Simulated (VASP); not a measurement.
# Y2H2C (P-3m1) in VASP: further runs

The runs below take Y2H2C through single point, with PBEsol.

Program: VASP 6.6.1. These are calculated values, not measurements. Logs are shortened: lines on timing, memory, paths and dates and some standing lists are left out, and cuts for length are marked.

## Step 1: The cell of the first run

The structure is trigonal, space group P-3m1 (No. 164). Conventional cell: a = 3.363 Å, b = 3.363 Å, c = 5.997 Å, α = 90.00°, β = 90.00°, γ = 120.00°. Y (site symmetry 3m) has 4 H at 2.18 to 2.28 Å and 3 C at 2.37 Å within 2.9 Å. Within 2.9 Å of H (site symmetry 3m) lie 4 Y at 2.18 to 2.28 Å and 3 H at 2.33 Å. Within 3.1 Å of C (site symmetry -3m) lie 6 Y at 2.37 Å and 6 H at 3.05 Å.

## Step 2: Single point, PBEsol (strain -0.080 along x and y, +0.000 along z)

Contents of INCAR:

```
PREC     = Accurate       # precision mode
ENCUT    = 520            # plane-wave cutoff, eV
EDIFF    = 1E-6           # SCF threshold, eV
ISMEAR   = 0              # smearing method
SIGMA    = 0.15           # smearing width, eV
LREAL    = F              # projectors in reciprocal space
LASPH    = T              # aspherical terms in the spheres
NELM     = 80             # most SCF steps
ALGO     = Normal         # electronic algorithm
ISIF     = 2              # what is computed and relaxed
LWAVE    = F              # write WAVECAR
LCHARG   = F              # write CHGCAR
GGA      = PS             # functional
NBANDS   = 22             # bands
```

Contents of KPOINTS:

```
Automatic mesh
0
Gamma
  18 18 8
```

Contents of POSCAR:

```
Y2H2C
1.0
    3.3631510176      0.0000000000      0.0000000000
   -1.6815755088      2.9125742180      0.0000000000
    0.0000000000      0.0000000000      5.9973000000
Y H C
2 2 1
Direct
    0.3333333333      0.6666666667      0.2265000000
    0.6666666667      0.3333333333      0.7735000000
    0.3333333333      0.6666666667      0.6070000000
    0.6666666667      0.3333333333      0.3930000000
    0.0000000000      0.0000000000      0.0000000000
```

Potentials or basis: VASP PAW PBE potentials, release 64 (Y_sv, H, C).

Started as:

```bash
$ cat potpaw_PBE.64/Y_sv/POTCAR potpaw_PBE.64/H/POTCAR potpaw_PBE.64/C/POTCAR > POTCAR
$ mpirun -np 1 vasp_std > vasp.out
```

OUTCAR:

```text
PREC = Accurate
   ENCUT = 520
   EDIFF = 1E-6
   ISMEAR = 0
   LREAL = F
   LASPH = T
   NELM = 80
   ISIF = 2
   GGA = PS

 ion  position               nearest neighbor table
   1  0.333  0.667  0.227-   4 2.18   4 2.18   4 2.18   3 2.28   5 2.37   5 2.37   5 2.37   2 3.34
                             2 3.34   2 3.34   2 3.81   2 3.81   2 3.81
   2  0.667  0.333  0.773-   3 2.18   3 2.18   3 2.18   4 2.28   5 2.37   5 2.37   5 2.37   1 3.34
                             1 3.34   1 3.34   1 3.81   1 3.81   1 3.81
   3  0.333  0.667  0.607-   2 2.18   2 2.18   2 2.18   1 2.28
   4  0.667  0.333  0.393-   1 2.18   1 2.18   1 2.18   2 2.28
   5  0.000  0.000  0.000-   1 2.37   2 2.37   1 2.37   2 2.37   2 2.37   1 2.37

  LATTYP: Found a hexagonal cell.
 ALAT       =     3.3631510176
 C/A-ratio  =     1.7832383882

  Lattice vectors:

 A1 = (   3.3631510176,   0.0000000000,   0.0000000000)
 A2 = (  -1.6815755088,   2.9125742180,   0.0000000000)
 A3 = (   0.0000000000,   0.0000000000,   5.9973000000)

Analysis of symmetry for initial positions (statically):
=====================================================================
 Subroutine PRICEL returns:
 Original cell was already a primitive cell.

 Routine SETGRP: Setting up the symmetry group for a
 hexagonal supercell.

 Subroutine GETGRP returns: Found 12 space group operations
 (whereof 12 operations were pure point group operations)
 out of a pool of 24 trial point group operations.

The static configuration has the point symmetry D_3d.

Analysis of symmetry for dynamics (positions and initial velocities):
=====================================================================
 Subroutine PRICEL returns:
 Original cell was already a primitive cell.

 Routine SETGRP: Setting up the symmetry group for a
 hexagonal supercell.

 Subroutine GETGRP returns: Found 12 space group operations
 (whereof 12 operations were pure point group operations)
 out of a pool of 24 trial point group operations.

The dynamic configuration has the point symmetry D_3d.

 Subroutine INISYM returns: Found 12 space group operations
 (whereof 12 operations are pure point group operations),
 and found     1 'primitive' translations

----------------------------------------------------------------------------------------

                                     Primitive cell

  volume of cell :      58.7461

  direct lattice vectors                    reciprocal lattice vectors
     3.363151018  0.000000000  0.000000000     0.297340201  0.171669445  0.000000000
    -1.681575509  2.912574218  0.000000000     0.000000000  0.343338890  0.000000000
     0.000000000  0.000000000  5.997300000     0.000000000  0.000000000  0.166741700

  length of vectors
     3.363151018  3.363151018  5.997300000     0.343338890  0.343338890  0.166741700

  position of ions in fractional coordinates (direct lattice)
     0.333333333  0.666666667  0.226500000
     0.666666667  0.333333333  0.773500000
     0.333333333  0.666666667  0.607000000
     0.666666667  0.333333333  0.393000000
     0.000000000  0.000000000  0.000000000

  ion indices of the primitive-cell ions
   primitive index   ion index
                 1           1
                 2           2
                 3           3
                 4           4
                 5           5

----------------------------------------------------------------------------------------

 KPOINTS: Automatic mesh

Automatic generation of k-mesh.
 Grid dimensions read from file:
 generate k-points for:   18   18    8

 Generating k-lattice:

  Cartesian coordinates                     Fractional coordinates (reciprocal lattice)
     0.016518900  0.009537191  0.000000000     0.055555556 -0.000000000  0.000000000
     0.000000000  0.019074383  0.000000000     0.000000000  0.055555556  0.000000000
     0.000000000  0.000000000  0.020842713     0.000000000  0.000000000  0.125000000

  Length of vectors
     0.019074383  0.019074383  0.020842713

  Shift w.r.t. Gamma in fractional coordinates (k-lattice)
     0.000000000  0.000000000  0.000000000

 Subroutine IBZKPT returns following result:
 ===========================================

 Found    266 irreducible k-points:

 Following reciprocal coordinates:
            Coordinates               Weight
  0.000000  0.000000  0.000000      1.000000
  0.055556  0.000000  0.000000      6.000000
  0.111111  0.000000  0.000000      6.000000
  0.166667 -0.000000  0.000000      6.000000
  0.222222  0.000000  0.000000      6.000000
  0.277778  0.000000  0.000000      6.000000
[... 16 lines left out ...]
  0.333333  0.111111  0.000000     12.000000
  0.388889  0.111111  0.000000     12.000000
 [... further k-points ...]
   k-points           NKPTS =    266   k-points in BZ     NKDIM =    266   number of bands    NBANDS=     22
   number of dos      NEDOS =    301   number of ions     NIONS =      5
   total plane-waves  NPLWV =  37632
   dimension x,y,z NGX =    28 NGY =   28 NGZ =   48
   dimension x,y,z NGXF=    56 NGYF=   56 NGZF=   96
   ions per type =               2   2   1
   NGX,Y,Z   is equivalent  to a cutoff of  13.84, 13.84, 13.31 a.u.
   NGXF,Y,Z  is equivalent  to a cutoff of  27.68, 27.68, 26.61 a.u.
 SYSTEM =  unknown system
   PREC   = accura    normal or accurate (medium, high low for compatibility)
   ISTART =      0    job   : 0-new  1-cont  2-samecut
   ICHARG =      2    charge: 1-file 2-atom 10-const
   ISPIN  =      1    spin polarized calculation?
   LNONCOLLINEAR =      F non collinear calculations
   LSORBIT =      F    spin-orbit coupling
   LASPH  =      T    aspherical Exc in radial PAW
   ENCUT  =  520.0 eV  38.22 Ry    6.18 a.u.   6.25  6.25 11.15*2*pi/ulx,y,z
   NELM   =     80;   NELMIN=  2; NELMDL= -5     # of ELM steps
   EDIFF  = 0.1E-05   stopping-criterion for ELM
   LREAL  =      F    real-space projection
   EDIFFG = 0.1E-04   stopping-criterion for IOM
   NSW    =      0    number of steps for IOM
   IBRION =     -1    ionic relax: 0-MD 1-quasi-New 2-CG
   NFREE  =      0    steps in history (QN), initial steepest desc. (CG)
   ISIF   =      2    stress and relaxation
   ISYM   =      2    0-nonsym 1-usesym 2-fastsym
   POTIM  = 0.5000    time-step for ionic-motion
   TEBEG  =    0.0;   TEEND  =   0.0 temperature during run
   PSTRESS=    0.0 pullay stress
[... 17 lines left out ...]
   IVDW    =     0    specifies the selected vdW correction
   LEPSILON=     F    determine dielectric tensor
   LRPA    =     F    only Hartree local field effects (RPA)
 non-spin polarized calculation
 Gauss-broadening in eV      SIGMA  =   0.15
  energy-cutoff  :      520.00
  volume of cell :       58.75
 maximum number of plane-waves:      1604
 NGX is ok and might be reduce to    28
   NGX = 13   NGY = 13   NGZ = 23

 number of electron      28.0000001 magnetization

 Free energy of the ion-electron system (eV)
  ---------------------------------------------------
  ext. energy  EPLUGINS =         0.00000000
  ---------------------------------------------------
  free energy    TOTEN  =       -32.12066612 eV

  energy without entropy =      -32.11015707  energy(sigma->0) =      -32.11541160

 E-fermi :   3.6106     XC(G=0): -11.0535

 val. band max:        3.5971029633   @ k =   0.3889   0.0556   0.1250
 cond. band min:       3.6240333052   @ k =   0.3889   0.1111   0.1250
 fundamental gap:      0.0269303420
 Fermi energy:         3.6105859554

 k-point     1 :       0.0000    0.0000    0.0000
  band No.  band energies     occupation
      1     -36.8742      2.00000
      2     -36.7626      2.00000
      3     -17.6186      2.00000
      4     -16.6224      2.00000
      5     -16.5929      2.00000
      6     -16.5929      2.00000
[... 14 lines left out ...]
     21       8.9387      0.00000
     22      10.6637      0.00000

 k-point     2 :       0.0556    0.0000    0.0000
  band No.  band energies     occupation
      1     -36.8700      2.00000
      2     -36.7599      2.00000
      3     -17.6070      2.00000
      4     -16.6438      2.00000
      5     -16.6059      2.00000
      6     -16.6030      2.00000
[... 14 lines left out ...]
     21       9.2064      0.00000
     22      10.9989      0.00000

 k-point     3 :       0.1111    0.0000    0.0000
  band No.  band energies     occupation
      1     -36.8581      2.00000
      2     -36.7524      2.00000
      3     -17.5734      2.00000
      4     -16.7353      2.00000
      5     -16.6407      2.00000
      6     -16.6306      2.00000
[... 14 lines left out ...]
     21       9.6660      0.00000
     22      11.1429      0.00000

 k-point     4 :       0.1667   -0.0000    0.0000
  band No.  band energies     occupation
      1     -36.8396      2.00000
      2     -36.7410      2.00000
      3     -17.5213      2.00000
      4     -16.8798      2.00000
      5     -16.7708      2.00000
      6     -16.6703      2.00000
[... 14 lines left out ...]
     21      10.4079      0.00000
     22      11.1245      0.00000

 k-point     5 :       0.2222    0.0000    0.0000
  band No.  band energies     occupation
      1     -36.8163      2.00000
      2     -36.7274      2.00000
      3     -17.4588      2.00000
      4     -17.0512      2.00000
      5     -16.9217      2.00000
      6     -16.7163      2.00000
[... 14 lines left out ...]
     21      10.8823      0.00000
     22      11.3322      0.00000

 k-point     6 :       0.2778    0.0000    0.0000
  band No.  band energies     occupation
      1     -36.7908      2.00000
      2     -36.7135      2.00000
      3     -17.4104      2.00000
      4     -17.2133      2.00000
      5     -17.0660      2.00000
      6     -16.7631      2.00000
[... 14 lines left out ...]
     21      10.6696      0.00000
     22      11.3256      0.00000

 k-point     7 :       0.3333   -0.0000    0.0000
  band No.  band energies     occupation
      1     -36.7657      2.00000
      2     -36.7014      2.00000
      3     -17.4603      2.00000
      4     -17.3058      2.00000
      5     -17.1467      2.00000
      6     -16.8056      2.00000
[... 324 lines left out ...]
      6     -16.7228      2.00000
[... 14 lines left out ...]
     21      11.0792      0.00000
     22      11.2598      0.00000

 k-point    21 :       0.2222    0.1111    0.0000
  band No.  band energies     occupation
      1     -36.7828      2.00000
      2     -36.7094      2.00000
      3     -17.3971      2.00000
      4     -17.2054      2.00000
      5     -17.1074      2.00000
      6     -16.7899      2.00000
[... 14 lines left out ...]
     21      10.9243      0.00000
     22      11.4317      0.00000

 k-point    22 :       0.2778    0.1111    0.0000
  band No.  band energies     occupation
      1     -36.7589      2.00000
      2     -36.6983      2.00000
      3     -17.4468      2.00000
      4     -17.2980      2.00000
      5     -17.1419      2.00000
      6     -16.8536      2.00000
[... 14 lines left out ...]
     21      10.6317      0.00000
     22      11.7916      0.00000

 k-point    23 :       0.3333    0.1111    0.0000
  band No.  band energies     occupation
      1     -36.7380      2.00000
      2     -36.6905      2.00000
      3     -17.5438      2.00000
      4     -17.3705      2.00000
      5     -17.1008      2.00000
      6     -16.9050      2.00000
[... 14 lines left out ...]
     21      10.8148      0.00000
     22      11.6502      0.00000

 k-point    24 :       0.3889    0.1111    0.0000
  band No.  band energies     occupation
      1     -36.7231      2.00000
      2     -36.6866      2.00000
      3     -17.6142      2.00000
      4     -17.4226      2.00000
      5     -17.0498      2.00000
      6     -16.9391      2.00000
[... 14 lines left out ...]
     21      11.1165      0.00000
     22      11.4366      0.00000

 [... further k-points ...]

------------------------ aborting loop because EDIFF is reached ----------------------------------------

  FORCE on cell =-STRESS in cart. coord.  units (eV):
  Direction    XX          YY          ZZ          XY          YZ          ZX
  --------------------------------------------------------------------------------------
  -------------------------------------------------------------------------------------
  Total        9.4019823      9.4019823      3.5733560      0.0000000      0.0000000      0.0000000
  in kB      256.4193925    256.4193925     97.4558081      0.0000000      0.0000000      0.0000000
  external PRESSURE =     203.4315310 kB  Pullay stress =       0.0000000 kB

 VOLUME and BASIS-vectors are now :
 -----------------------------------------------------------------------------
  energy-cutoff  :      520.00
  volume of cell :       58.75
      direct lattice vectors                 reciprocal lattice vectors
     3.363151018  0.000000000  0.000000000     0.297340201  0.171669445  0.000000000
    -1.681575509  2.912574218  0.000000000     0.000000000  0.343338890  0.000000000
     0.000000000  0.000000000  5.997300000     0.000000000  0.000000000  0.166741700

 POSITION                                       TOTAL-FORCE (eV/Angst)
 -----------------------------------------------------------------------------------
     -0.00000      1.94172      1.35839        -0.000000      0.000000      0.517337
      1.68158      0.97086      4.63891         0.000000     -0.000000     -0.517337
     -0.00000      1.94172      3.64036         0.000000      0.000000     -0.176132
      1.68158      0.97086      2.35694        -0.000000     -0.000000      0.176132
      0.00000      0.00000      0.00000         0.000000      0.000000      0.000000
 -----------------------------------------------------------------------------------
    total drift:                                0.000000     -0.000000      0.000000

  FREE ENERGIE OF THE ION-ELECTRON SYSTEM (eV)
  ---------------------------------------------------
  free  energy   TOTEN  =       -32.1206661222 eV

  energy  without entropy=      -32.1101570709  energy(sigma->0) =      -32.11541160
```

Wall time 7.1 min (1 thread of Intel Xeon 8259CL, shared host); peak memory 0.47 GiB.

What came out:

```yaml
Free_energy: -32.1207 eV
Pressure: 20.3 GPa
Largest_force: 0.517 eV/Å
Band_gap_on_the_k_mesh: zero (bands 14 and 15 overlap by 1.41 eV)
```

Forces in eV/Å, atoms in the order of the input:
```
Y    0.000  0.000  0.517
Y    0.000  0.000 -0.517
H    0.000  0.000 -0.176
H    0.000  0.000  0.176
C    0.000  0.000  0.000
```

Stress tensor (GPa, compression positive):
```
25.64  0.00  0.00
 0.00 25.64  0.00
 0.00  0.00  9.75
```

Caveat: the cell differs from its parent crystal (strain -0.080 along x and y, +0.000 along z); the stress differs along the axes, from 10 to 26 GPa; the PAW data sets were made with another functional, which shifts forces and pressure a little.

## Step 3: Single point, PBEsol (strain -0.040 along x and y, -0.080 along z)

Contents of INCAR:

```
PREC = Accurate
ENCUT = 520
EDIFF = 1E-7
ISMEAR = 0
SIGMA = 0.15
LREAL = F
LASPH = T
NELM = 80
ALGO = Normal
ISIF = 2
LWAVE = F
LCHARG = F
GGA = PS
NBANDS = 22
```

Contents of KPOINTS:

```
regular mesh
0
Gamma
  18 18 8
```

Changes to POSCAR since step 2:

```diff
@@ -2,5 +2,5 @@
 1.0
-    3.3631510176      0.0000000000      0.0000000000
-   -1.6815755088      2.9125742180      0.0000000000
-    0.0000000000      0.0000000000      5.9973000000
+    3.5093749749      0.0000000000      0.0000000000
+   -1.7546874874      3.0392078797      0.0000000000
+    0.0000000000      0.0000000000      5.5175160000
 Y H C
```

Potentials or basis: VASP PAW PBE potentials, release 64 (Y_sv, H, C).

Started as:

```bash
$ cat potpaw_PBE.64/Y_sv/POTCAR potpaw_PBE.64/H/POTCAR potpaw_PBE.64/C/POTCAR > POTCAR
$ mpirun -np 1 vasp_std > vasp.out
```

Wall time 7.7 min (1 thread of Intel Xeon 8259CL, shared host); peak memory 0.47 GiB.

Results (log left out):

* Free energy: -32.2497 eV
* Pressure: 20.3 GPa
* Largest force: 1.077 eV/Å
* Band gap on the k mesh: zero (bands 14 and 15 overlap by 1.43 eV)

Forces on the atoms (eV/Å):
```
Y    0.000  0.000  1.077
Y    0.000  0.000 -1.077
H    0.000  0.000  0.326
H    0.000  0.000 -0.326
C    0.000  0.000  0.000
```

Stress tensor (GPa, compression positive):
```
17.49  0.00  0.00
 0.00 17.49  0.00
 0.00  0.00 25.78
```

Levels at points of the mesh, in eV from the Fermi level:
```csv
k point,band 12,band 13,band 14,band 15,band 16,band 17
"(0.00, 0.00, 0.00)",-0.86,-0.86,1.19,3.32,3.32,3.33
"(0.50, 0.00, 0.00)",-1.08,-0.71,-0.42,-0.24,4.93,5.83
"(0.00, 0.00, 0.50)",-1.36,-1.00,-1.00,2.70,2.70,5.00
"(0.50, 0.00, 0.50)",-2.57,-0.46,-0.39,0.76,3.39,4.06
```

Caveat: the cell differs from its parent crystal (strain -0.040 along x and y, -0.080 along z); the stress differs along the axes, from 17 to 26 GPa; the PAW data sets were made with another functional, which shifts forces and pressure a little.

## Step 4: Single point, PBEsol (strain -0.080 along x and y, +0.040 along z)

Contents of INCAR:

```
SYSTEM = Y2H2C
ALGO = Normal ; EDIFF = 1E-6
ENCUT = 520 ; GGA = PS
ISIF = 2 ; ISMEAR = 0
LASPH = .TRUE. ; LCHARG = .FALSE.
LREAL = .FALSE. ; LWAVE = .FALSE.
NBANDS = 22 ; NELM = 100
PREC = Accurate ; SIGMA = 0.15
```

Contents of KPOINTS:

```
k-points
0
G
  18 18 8
  0 0 0
```

Changes to POSCAR since step 3:

```diff
@@ -2,5 +2,5 @@
 1.0
-    3.5093749749      0.0000000000      0.0000000000
-   -1.7546874874      3.0392078797      0.0000000000
-    0.0000000000      0.0000000000      5.5175160000
+    3.3631510176      0.0000000000      0.0000000000
+   -1.6815755088      2.9125742180      0.0000000000
+    0.0000000000      0.0000000000      6.2371920000
 Y H C
```

Started as:

```bash
$ cat potpaw_PBE.64/Y_sv/POTCAR potpaw_PBE.64/H/POTCAR potpaw_PBE.64/C/POTCAR > POTCAR
$ mpirun -np 1 vasp_std > vasp.out
```

It took 7.4 min on 1 thread of Intel Xeon 8259CL, shared host; peak memory 0.48 GiB.

The run converged. Its results:

* Free energy: -32.1847 eV
* Pressure: 13.7 GPa
* Largest force: 0.186 eV/Å
* Band gap on the k mesh: zero (bands 14 and 15 overlap by 1.17 eV)

Forces in eV/Å, atoms in the order of the input:
```
Y    0.000  0.000 -0.066
Y    0.000  0.000  0.066
H    0.000  0.000 -0.186
H    0.000  0.000  0.186
C    0.000  0.000  0.000
```

Stress tensor (GPa, compression positive):
```
21.00  0.00  0.00
 0.00 21.00  0.00
 0.00  0.00 -0.82
```

Levels at points of the mesh, in eV from the Fermi level:
```tsv
k point	band 11	band 12	band 13	band 14	band 15	band 16	band 17	band 18
(0.00, 0.00, 0.00)	-4.25	-0.22	-0.22	0.84	1.71	3.25	3.25	4.67
(0.50, 0.00, 0.00)	-3.10	-1.83	-0.69	-0.44	-0.33	4.14	5.08	5.74
(0.00, 0.00, 0.50)	-2.40	-1.70	-0.28	-0.28	3.04	3.04	4.52	4.56
(0.50, 0.00, 0.50)	-3.55	-2.67	-0.57	-0.19	0.41	2.69	4.44	5.05
```

Caveat: the cell differs from its parent crystal (strain -0.080 along x and y, +0.040 along z); the stress differs along the axes, from -1 to 21 GPa; the PAW data sets were made with another functional, which shifts forces and pressure a little.

## Step 5: Overview

```csv
cell,gap on the mesh (eV),pressure (GPa),largest force (eV/Å)
"a = 3.363, b = 3.363, c = 5.997 Å, angles 90.0, 90.0, 120.0°, 5 atoms",none,20.3,0.52
"a = 3.509, b = 3.509, c = 5.518 Å, angles 90.0, 90.0, 120.0°, 5 atoms",none,20.3,1.08
"a = 3.363, b = 3.363, c = 6.237 Å, angles 90.0, 90.0, 120.0°, 5 atoms",none,13.7,0.19
```

Alike in all rows: task single point; level PBEsol; potentials or basis VASP PAW PBE potentials, release 64 (Y_sv, H, C); no spin polarisation; k mesh 18 × 18 × 8; cutoff (eV) 520; smearing gaussian 0.15 eV.

Caveats: the PAW data sets were made with another functional, which shifts forces and pressure a little; the stress differs along the axes, from 10 to 26 GPa (at least some runs); the stress differs along the axes, from 17 to 26 GPa (at least some runs); the stress differs along the axes, from -1 to 21 GPa (at least some runs).

Total energies depend on the potentials used, so only differences within one code and one set of settings carry meaning.

The gap in the log of VASP goes by the Fermi energy; the results here count the filled bands.